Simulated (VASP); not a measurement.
Here is a VASP 6.6.1 calculation.

The input INCAR:

```
SYSTEM = TaRu
ALGO = Normal
EDIFF = 1E-6
ENCUT = 500
GGA = PS
GGA_COMPAT = .FALSE.
ISIF = 2
ISMEAR = 0
LASPH = .TRUE.
LCHARG = .FALSE.
LREAL = .FALSE.
LWAVE = .FALSE.
NBANDS = 20
NELM = 120
PREC = Accurate
SIGMA = 0.15
```

File KPOINTS:

```
k-points
0
G
  16 16 14
  0 0 0
```

POSCAR

```
TaRu
1.0
    3.0530000000      0.0000000000      0.0000000000
    0.0000000000      3.0530000000      0.0000000000
    0.0000000000      0.0000000000      3.3890000000
Ta Ru
1 1
Direct
    0.5000000000      0.5000000000      0.5000000000
    0.0023638645      0.0023638645      0.0021295008
```

Potentials or basis: VASP PAW PBE potentials, release 64 (Ta_pv, Ru_pv).

Run with:

```console
$ cat potpaw_PBE.64/Ta_pv/POTCAR potpaw_PBE.64/Ru_pv/POTCAR > POTCAR
$ mpirun -np 1 vasp_std > vasp.out
```

(1) Predict the largest force.

(2) What does it give for the pressure?

(3) Estimate the band gap on the k mesh.

## Answers

(1) 0.061 eV/Å.

(2) -5.0 GPa.

(3) zero (an odd number of electrons rules out a gap without spin polarisation).

Caveat: the cell differs from its parent crystal (all Ru atoms moved +0.013 Å, as atom 2 along Cartesian [1 1 1]); the cell stands under tension; the PAW data sets were made with another functional, which shifts forces and pressure a little; spin-orbit coupling is left out, which moves the levels of the heavy elements.

Timing: the PBEsol single point behind this (2 atoms in its input) took 8.5 min on one MPI rank of virtual AMD Turin. The host was shared with other jobs.
